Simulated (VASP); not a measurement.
CaMg, 2 atoms in the cell. Symmetry: P-6m2, No. 187, hexagonal system. Conventional cell: a = 3.668 Å, b = 3.668 Å, c = 5.622 Å, α = 90.00°, β = 90.00°, γ = 120.00°. Ca (site symmetry -6m2) is surrounded by 6 Mg at 3.52 Å and 6 Ca at 3.67 Å. Mg (site symmetry -6m2) is surrounded by 6 Ca at 3.52 Å and 6 Mg at 3.67 Å. The cell comes from a database or a generator and needn't be the stable form of this composition.

```yaml
Program: VASP 6.6.1
Task: single point
Functional: PBE
Potentials_or_basis: VASP PAW PBE potentials, release 64 (Ca_sv, Mg)
Cutoff: 520 eV
k_mesh: 7 × 7 × 4
Occupations: fermi-dirac, width 0.1 eV
Spin: no spin polarisation
Dipole_correction: no
Further_INCAR_settings: ALGO = Normal; EDIFF = 1e-07; NBANDS = 13
```

Potentials or basis: VASP PAW PBE potentials, release 64 (Ca_sv, Mg).

Launch:

```console
$ cat potpaw_PBE.64/Ca_sv/POTCAR potpaw_PBE.64/Mg/POTCAR > POTCAR
$ mpirun -np 1 vasp_std > vasp.out
```

Hardware: 1 thread of Intel(R) Xeon(R) Platinum 8375C CPU @ 2.90GHz (Ice Lake) (shared host).

**Question.** Estimate the wall time of this run.

**Answer.** Run time: 14 s on 1 thread of Intel(R) Xeon(R) Platinum 8375C CPU @ 2.90GHz (Ice Lake), with other jobs on the host, peak memory 0.18 GiB. Counts: scf iterations 12, k points 24.
